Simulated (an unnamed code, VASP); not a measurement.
## Cross-check of CuH8C6N2Cl2 (C2/m) between VASP and the unnamed code

Aim: how closely do two programs agree when they are given the same cell, functional and k mesh? The cell is taken from a series of runs on this material, whose earlier steps may have relaxed, scaled, displaced or heated it; both programs get it as it stands.

Method: plane waves, with VASP 6.6.1 beside it; LDA, in the unnamed code.

### Step 1. The starting structure

The cell holds 152 atoms: 8 Cu, 64 H, 48 C, 16 N and 16 Cl. Its edges and angles: a = 12.211 Å, b = 13.429 Å, c = 9.399 Å, α = 90.1°, β = 106.8°, γ = 90.3°. It derives from CuH8C6N2Cl2 (C2/m), repeated 1×2×1. As first built, before any earlier steps moved the atoms or strained the cell (in the runner's words): CuH8C6N2Cl2, space group C2/m, measured structure (Crystallography Open Database), 1 x 2 x 1 conventional cells; every coordinate displaced by a Gaussian of 0.02 A; bonds to H set to neutron lengths (C-H 1.089, N-H 1.015, O-H 0.983, B-H 1.19 A) where the measured ones are shorter.

### Step 2. The unnamed code: single point, LDA

The unnamed code runs on its default PAW (the set named soft_2) files.

With cell and atoms fixed, the geometry can't cause a difference; cores, projectors, grids and the points listed under the comparison can.

The input, input.yaml:

```yaml
crystal:
  lattice:
    - [12.20986, -0.03292, -0.14623]
    - [-0.03545, 13.42854, -0.02792]
    - [-2.61625, -0.01184, 9.02784]
  atoms:
    - { symbol: Cu, position: [0.952, 0.25094, 0.65718] }
    - { symbol: Cu, position: [0.04429, 0.2521, 0.34301] }
    - { symbol: Cu, position: [0.45591, 0.99768, 0.65648] }
    - { symbol: Cu, position: [0.54825, 0.99875, 0.34252] }
    - { symbol: H, position: [0.82502, 0.40864, 0.46302] }
    - { symbol: H, position: [0.17464, 0.41061, 0.53257] }
    - { symbol: H, position: [0.32958, 0.15385, 0.46265] }
    - { symbol: H, position: [0.67536, 0.15718, 0.53372] }
    - { symbol: H, position: [0.1707, 0.09591, 0.537] }
    - { symbol: H, position: [0.82484, 0.0925, 0.46619] }
    - { symbol: H, position: [0.67427, 0.34098, 0.53622] }
    - { symbol: H, position: [0.32815, 0.33827, 0.46318] }
    - { symbol: H, position: [0.5499, 0.07107, 0.92621] }
    - { symbol: H, position: [0.40324, 0.06086, 0.11422] }
    - { symbol: H, position: [0.05039, 0.32434, 0.92577] }
    - { symbol: H, position: [0.90497, 0.31493, 0.10787] }
    - { symbol: H, position: [0.43647, 0.42917, 0.08435] }
    - { symbol: H, position: [0.54919, 0.42517, 0.92626] }
    - { symbol: H, position: [0.94928, 0.18004, 0.07616] }
    - { symbol: H, position: [0.09782, 0.1889, 0.88495] }
    - { symbol: H, position: [0.62702, 0.17904, 0.01014] }
    - { symbol: H, position: [0.3995, 0.16164, 0.98938] }
    - { symbol: H, position: [0.11962, 0.43609, 0.00952] }
    - { symbol: H, position: [0.89408, 0.42037, 0.98918] }
    - { symbol: H, position: [0.37977, 0.31616, 0.99125] }
    - { symbol: H, position: [0.62843, 0.31864, 0.00903] }
    - { symbol: H, position: [0.87677, 0.07133, 0.98809] }
    - { symbol: H, position: [0.10046, 0.08865, 0.01035] }
    - { symbol: H, position: [0.67267, 0.11146, 0.87427] }
    - { symbol: H, position: [0.30458, 0.16041, 0.10184] }
    - { symbol: H, position: [0.17407, 0.37005, 0.88002] }
    - { symbol: H, position: [0.80276, 0.41013, 0.10534] }
    - { symbol: H, position: [0.31648, 0.36901, 0.12224] }
    - { symbol: H, position: [0.67138, 0.38723, 0.87178] }
    - { symbol: H, position: [0.82573, 0.13517, 0.12249] }
    - { symbol: H, position: [0.19584, 0.08872, 0.89851] }
    - { symbol: C, position: [0.52317, 0.19531, 0.78255] }
    - { symbol: C, position: [0.47467, 0.19582, 0.22086] }
    - { symbol: C, position: [0.02156, 0.44809, 0.78027] }
    - { symbol: C, position: [0.97257, 0.44915, 0.22117] }
    - { symbol: C, position: [0.47593, 0.30109, 0.22074] }
    - { symbol: C, position: [0.52281, 0.30052, 0.78248] }
    - { symbol: C, position: [0.97718, 0.05436, 0.21711] }
    - { symbol: C, position: [0.02568, 0.05396, 0.77895] }
    - { symbol: C, position: [0.88232, 0.4494, 0.55668] }
    - { symbol: C, position: [0.11652, 0.45102, 0.44028] }
    - { symbol: C, position: [0.38534, 0.19536, 0.55677] }
    - { symbol: C, position: [0.6176, 0.19763, 0.44115] }
    - { symbol: C, position: [0.11492, 0.05438, 0.44294] }
    - { symbol: C, position: [0.88262, 0.05208, 0.55877] }
    - { symbol: C, position: [0.6172, 0.3002, 0.4424] }
    - { symbol: C, position: [0.38469, 0.29797, 0.55709] }
    - { symbol: C, position: [0.5968, 0.13726, 0.90546] }
    - { symbol: C, position: [0.39241, 0.14164, 0.10015] }
    - { symbol: C, position: [0.09477, 0.39229, 0.90602] }
    - { symbol: C, position: [0.89063, 0.39553, 0.09959] }
    - { symbol: C, position: [0.39882, 0.35641, 0.0978] }
    - { symbol: C, position: [0.59662, 0.35995, 0.90477] }
    - { symbol: C, position: [0.90369, 0.11225, 0.09387] }
    - { symbol: C, position: [0.10805, 0.1081, 0.8996] }
    - { symbol: "N", position: [0.95188, 0.39836, 0.66664] }
    - { symbol: "N", position: [0.04319, 0.39963, 0.33285] }
    - { symbol: "N", position: [0.45568, 0.14527, 0.6668] }
    - { symbol: "N", position: [0.54521, 0.1463, 0.33284] }
    - { symbol: "N", position: [0.04469, 0.10444, 0.33276] }
    - { symbol: "N", position: [0.9551, 0.10345, 0.66697] }
    - { symbol: "N", position: [0.5455, 0.35102, 0.33424] }
    - { symbol: "N", position: [0.45475, 0.34934, 0.66707] }
    - { symbol: Cl, position: [0.86449, 0.25003, 0.3729] }
    - { symbol: Cl, position: [0.13162, 0.25393, 0.62578] }
    - { symbol: Cl, position: [0.36863, 0.99585, 0.37393] }
    - { symbol: Cl, position: [0.63586, 0.99951, 0.62668] }
    - { symbol: Cl, position: [0.81552, 0.24943, 0.77308] }
    - { symbol: Cl, position: [0.18085, 0.25299, 0.22727] }
    - { symbol: Cl, position: [0.31956, 0.99695, 0.7726] }
    - { symbol: Cl, position: [0.68471, 0.00018, 0.22661] }
    - { symbol: Cu, position: [0.95588, 0.75087, 0.65458] }
    - { symbol: Cu, position: [0.04611, 0.7525, 0.34324] }
    - { symbol: Cu, position: [0.45398, 0.49727, 0.65687] }
    - { symbol: Cu, position: [0.54425, 0.49883, 0.34556] }
    - { symbol: H, position: [0.82586, 0.90872, 0.46389] }
    - { symbol: H, position: [0.17195, 0.9115, 0.53677] }
    - { symbol: H, position: [0.32504, 0.65511, 0.46657] }
    - { symbol: H, position: [0.67237, 0.65685, 0.53668] }
    - { symbol: H, position: [0.17509, 0.59452, 0.53337] }
    - { symbol: H, position: [0.82776, 0.59283, 0.46338] }
    - { symbol: H, position: [0.6753, 0.84105, 0.53677] }
    - { symbol: H, position: [0.3255, 0.83903, 0.46683] }
    - { symbol: H, position: [0.58988, 0.56203, 0.89399] }
    - { symbol: H, position: [0.39155, 0.56284, 0.1257] }
    - { symbol: H, position: [0.06489, 0.82023, 0.91465] }
    - { symbol: H, position: [0.9513, 0.82574, 0.07127] }
    - { symbol: H, position: [0.45, 0.92504, 0.07377] }
    - { symbol: H, position: [0.59347, 0.93507, 0.8929] }
    - { symbol: H, position: [0.91112, 0.68793, 0.10537] }
    - { symbol: H, position: [0.10979, 0.68651, 0.87343] }
    - { symbol: H, position: [0.60649, 0.66959, 0.01084] }
    - { symbol: H, position: [0.40855, 0.65175, 0.99254] }
    - { symbol: H, position: [0.1196, 0.93339, 0.00891] }
    - { symbol: H, position: [0.8689, 0.93167, 0.9923] }
    - { symbol: H, position: [0.38003, 0.81344, 0.99057] }
    - { symbol: H, position: [0.60664, 0.82884, 0.01055] }
    - { symbol: H, position: [0.89259, 0.57991, 0.98917] }
    - { symbol: H, position: [0.09049, 0.599, 0.00708] }
    - { symbol: H, position: [0.69531, 0.6547, 0.8923] }
    - { symbol: H, position: [0.30447, 0.67106, 0.08937] }
    - { symbol: H, position: [0.18452, 0.88215, 0.87852] }
    - { symbol: H, position: [0.83014, 0.86039, 0.13036] }
    - { symbol: H, position: [0.32636, 0.88006, 0.12031] }
    - { symbol: H, position: [0.69688, 0.84126, 0.89334] }
    - { symbol: H, position: [0.8049, 0.59632, 0.10874] }
    - { symbol: H, position: [0.19546, 0.57753, 0.91232] }
    - { symbol: C, position: [0.52653, 0.69549, 0.77867] }
    - { symbol: C, position: [0.47403, 0.6964, 0.22197] }
    - { symbol: C, position: [0.02438, 0.9487, 0.77916] }
    - { symbol: C, position: [0.97721, 0.94915, 0.21751] }
    - { symbol: C, position: [0.4786, 0.80153, 0.21965] }
    - { symbol: C, position: [0.52734, 0.8008, 0.77856] }
    - { symbol: C, position: [0.97351, 0.55445, 0.22124] }
    - { symbol: C, position: [0.02611, 0.55323, 0.77803] }
    - { symbol: C, position: [0.88299, 0.94952, 0.55764] }
    - { symbol: C, position: [0.11544, 0.95176, 0.44282] }
    - { symbol: C, position: [0.38308, 0.69614, 0.55923] }
    - { symbol: C, position: [0.61567, 0.69771, 0.4436] }
    - { symbol: C, position: [0.11704, 0.55358, 0.4406] }
    - { symbol: C, position: [0.88449, 0.55197, 0.55642] }
    - { symbol: C, position: [0.6179, 0.80028, 0.4432] }
    - { symbol: C, position: [0.38358, 0.7987, 0.55927] }
    - { symbol: C, position: [0.60747, 0.64238, 0.90037] }
    - { symbol: C, position: [0.39144, 0.64266, 0.10091] }
    - { symbol: C, position: [0.10166, 0.89354, 0.90212] }
    - { symbol: C, position: [0.9032, 0.88971, 0.09546] }
    - { symbol: C, position: [0.40537, 0.85735, 0.09395] }
    - { symbol: C, position: [0.60904, 0.8546, 0.90015] }
    - { symbol: C, position: [0.89263, 0.60774, 0.09971] }
    - { symbol: C, position: [0.1087, 0.6069, 0.89919] }
    - { symbol: "N", position: [0.95471, 0.89872, 0.66582] }
    - { symbol: "N", position: [0.04526, 0.90037, 0.33298] }
    - { symbol: "N", position: [0.45546, 0.64529, 0.6669] }
    - { symbol: "N", position: [0.54235, 0.64674, 0.33571] }
    - { symbol: "N", position: [0.04466, 0.60455, 0.33308] }
    - { symbol: "N", position: [0.95776, 0.60292, 0.66437] }
    - { symbol: "N", position: [0.54834, 0.85129, 0.33321] }
    - { symbol: "N", position: [0.45682, 0.85019, 0.66667] }
    - { symbol: Cl, position: [0.86623, 0.75112, 0.37369] }
    - { symbol: Cl, position: [0.13539, 0.75333, 0.62377] }
    - { symbol: Cl, position: [0.36467, 0.49641, 0.37613] }
    - { symbol: Cl, position: [0.63378, 0.4985, 0.62655] }
    - { symbol: Cl, position: [0.8216, 0.74789, 0.77326] }
    - { symbol: Cl, position: [0.18113, 0.75367, 0.22543] }
    - { symbol: Cl, position: [0.31861, 0.49622, 0.77407] }
    - { symbol: Cl, position: [0.67855, 0.50194, 0.22692] }
kpoints:
  mp_grid: { grid: [1, 1, 2] }
hamiltonian:
  xc: lda
scf:
  occupations: { method: gaussian, width: 0.05 }
output:
  forces: true
  stress: true
  populations: true
  dos:
    method: { smearing: { sigma: 0.08 } }
    de: 0.1
    projected: { site_lists: { C: [C], Cl: [Cl], Cu: [Cu], H: [H], "N": ["N"] } }
  eigenvalues: true
  write_density: true
  write_potential: true
  volumetric_format: npy
```

Run with:

```sh
dft run input.yaml --threads 4 --pin off --max-ram 15872MiB --backend cpu --events-out ev --progress --plain --runs-dir out
```

Numbers of over 12 decimals in the logs are rounded to 6 here.

Log:

```text
Engine: dft, aarch64-unknown-linux-gnu
Pseudopotentials: kind: paw
Pseudopotential: Cu, paw, valence charge 19, recommended cutoff 420 eV (normal), Cu.paw
Pseudopotential: H, paw, valence charge 1, recommended cutoff 420 eV (normal), H.paw
Pseudopotential: C, paw, valence charge 4, recommended cutoff 420 eV (normal), C.paw
Pseudopotential: N, paw, valence charge 5, recommended cutoff 420 eV (normal), N.paw
Pseudopotential: Cl, paw, valence charge 7, recommended cutoff 420 eV (normal), Cl.paw
Functional definition: SPW92
  exchange = slater_x
  correlation = pw_c
Crystal: 152 atoms, lattice volume = 1475.056 Å³
Basis set: ecut = 420 eV, 28883 PW (Γ)
Bands: 452, of which v1, the nominal top of the filled ones, is band 300 counted from 1 (299 counted from 0)
Symmetry: 1 space group operations
Space group: P1 (ITA 1), of the structure as read, at distance tolerance 1.1e-4 Å
k-points: 2
Non-local potential: Cu, projectors of the file, l = 0: 3, l = 1: 2, l = 2: 3, l = 3: 1
Non-local potential: H, projectors of the file, l = 0: 2, l = 1: 1
Non-local potential: C, projectors of the file, l = 0: 2, l = 1: 2, l = 2: 1
Non-local potential: N, projectors of the file, l = 0: 2, l = 1: 2, l = 2: 1
Non-local potential: Cl, projectors of the file, l = 0: 2, l = 1: 2, l = 2: 2
PAW form: soft (Blöchl's): semilocal exchange-correlation on the pseudo side does not see the compensation charge
PAW frozen core: Cu, regenerated for the run's functional, and the local potential with it (the file was generated under x = pbe(κ = 0.804, μ = 0.219515), c = pbe(β = 0.066725))
PAW frozen core: C, regenerated for the run's functional, and the local potential with it (the file was generated under x = pbe(κ = 0.804, μ = 0.219515), c = pbe(β = 0.066725))
PAW frozen core: N, regenerated for the run's functional, and the local potential with it (the file was generated under x = pbe(κ = 0.804, μ = 0.219515), c = pbe(β = 0.066725))
PAW frozen core: Cl, regenerated for the run's functional, and the local potential with it (the file was generated under x = pbe(κ = 0.804, μ = 0.219515), c = pbe(β = 0.066725))
PAW one-centre angular grid: Cu, 590 points (default); XC on 64 Gauss nodes
PAW one-centre angular grid: H, 110 points (default); XC on 64 Gauss nodes
PAW one-centre angular grid: C, 110 points (default); XC on 64 Gauss nodes
PAW one-centre angular grid: N, 110 points (default); XC on 64 Gauss nodes
PAW one-centre angular grid: Cl, 110 points (default); XC on 64 Gauss nodes
Initial density: superposition of atomic densities (neutral atoms: chi_scale 0, normalization atom), corrected by the library's trained network
Initial wavefunctions: pseudopotential atomic-orbital guess
Functional: x = slater, c = lda
SCF iter   1: F=—  HF=-87815.442181 eV  |F-HF|=—  |Δ(HF+E_count)|=         —  Δρ=1.35e-2  dr2=2.07e0  ethr=1.77e-3  ⟨swp⟩=5.0  Hψ=3617  notcnv=0  defer=213
preconditioner: auto → LDOS  [metal: Δε(μ)=0.021 eV  Ē_g=14.122 eV  σ=0.050 eV  W_gap=0.23  n_scr=320 (ndim 8)  ℏωp=22.4 eV  f_vac=0.077  D(μ)=57.21/eV (n_scr^D=458)  β→1.0]
SCF iter   2: F=—  HF=-87815.140609 eV  |F-HF|=—  |Δ(HF+E_count)|=   3.02e-1  Δρ=6.61e-3  dr2=5.14e-1  ethr=3.45e-4  ⟨swp⟩=2.0  Hψ=1648  notcnv=0  defer=280
SCF iter   3: F=—  HF=-87815.045687 eV  |F-HF|=—  |Δ(HF+E_count)|=   9.49e-2  Δρ=6.95e-3  dr2=5.08e-1  ethr=8.57e-5  ⟨swp⟩=2.0  Hψ=1248  notcnv=0  defer=280
SCF iter   4: F=—  HF=-87814.992771 eV  |F-HF|=—  |Δ(HF+E_count)|=   5.29e-2  Δρ=5.21e-3  dr2=3.19e-1  ethr=8.47e-5  ⟨swp⟩=2.0  Hψ=628  notcnv=0  defer=280
SCF iter   5: F=—  HF=-87814.948360 eV  |F-HF|=—  |Δ(HF+E_count)|=   4.44e-2  Δρ=3.33e-3  dr2=1.30e-1  ethr=5.32e-5  ⟨swp⟩=2.0  Hψ=640  notcnv=0  defer=280
SCF iter   6: F=—  HF=-87814.925989 eV  |F-HF|=—  |Δ(HF+E_count)|=   2.24e-2  Δρ=1.74e-3  dr2=3.53e-2  ethr=2.17e-5  ⟨swp⟩=2.0  Hψ=1044  notcnv=0  defer=280
SCF iter   7: F=—  HF=-87814.922428 eV  |F-HF|=—  |Δ(HF+E_count)|=   3.56e-3  Δρ=1.22e-3  dr2=1.69e-2  ethr=5.89e-6  ⟨swp⟩=3.0  Hψ=1112  notcnv=0  defer=280
SCF iter   8: F=—  HF=-87814.921544 eV  |F-HF|=—  |Δ(HF+E_count)|=   8.83e-4  Δρ=9.81e-4  dr2=1.10e-2  ethr=2.82e-6  ⟨swp⟩=1.0  Hψ=624  notcnv=0  defer=280
SCF iter   9: F=—  HF=-87814.920881 eV  |F-HF|=—  |Δ(HF+E_count)|=   6.63e-4  Δρ=7.53e-4  dr2=7.12e-3  ethr=1.84e-6  ⟨swp⟩=1.0  Hψ=624  notcnv=0  defer=280
SCF iter  10: F=—  HF=-87814.920250 eV  |F-HF|=—  |Δ(HF+E_count)|=   6.31e-4  Δρ=4.84e-4  dr2=3.26e-3  ethr=1.19e-6  ⟨swp⟩=1.0  Hψ=624  notcnv=0  defer=280
SCF iter  11: F=—  HF=-87814.919736 eV  |F-HF|=—  |Δ(HF+E_count)|=   5.13e-4  Δρ=1.61e-4  dr2=3.83e-4  ethr=5.44e-7  ⟨swp⟩=2.0  Hψ=955  notcnv=0  defer=280
SCF iter  12: F=—  HF=-87814.919606 eV  |F-HF|=—  |Δ(HF+E_count)|=   1.30e-4  Δρ=7.42e-5  dr2=1.11e-4  ethr=6.38e-8  ⟨swp⟩=2.0  Hψ=1018  notcnv=0  defer=280
[...]
k-point 1: bands = [... 296 lower, 3.5035, 3.5140, 3.5980, 3.6058, 3.6305, 3.6511, 3.8692, 3.9154, ... 148 higher]
--- Löwdin populations: 152 sites ---
  site symbol       q [e]
     0     Cu     18.0909
     1     Cu     18.0918
     2     Cu     18.0919
     3     Cu     18.0912
     4      H      0.7807
     5      H      0.7807
     6      H      0.7804
     7      H      0.7817
     8      H      0.7804
     9      H      0.7816
    10      H      0.7813
    11      H      0.7814
    12      H      0.8033
    13      H      0.8093
    14      H      0.8015
    15      H      0.8084
    16      H      0.8063
    17      H      0.8043
    18      H      0.8043
    19      H      0.8091
    20      H      0.7990
    21      H      0.7981
    22      H      0.7936
    23      H      0.7974
[...]
144     Cl      7.5033
   145     Cl      7.5031
   146     Cl      7.5032
   147     Cl      7.5035
   148     Cl      7.5200
   149     Cl      7.5248
   150     Cl      7.5249
   151     Cl      7.5198
  spilling = 0.008374 (of n_electrons = 600.000000)
```

Elapsed: 77 s, on 4 threads of Arm Neoverse V2, shared host; peak memory 5.9 GiB.

In the SCF lines HF is the Harris–Foulkes energy and dr2 the Hartree energy of the density residual, in eV; the loop may stop once dr2 is under the threshold and the program's other checks hold. Hψ counts applications of the Hamiltonian.

(Part 1 of 2 ends here.)

[Lines on the potential files, build, host, timing and source positions are cut from VASP's logs without a mark.]

[Logs are printed without paths, hosts, clocks, repeated set-up lines and the standing remarks that a program may print on its own settings, such as how far it seeks lower states.]

[Hosts, paths, dates, database ids (printed as entryN), source tags and the programs' standing remarks are cut or masked in the printed files.]

[VASP runs that did not converge can be left out without a line of their own.]
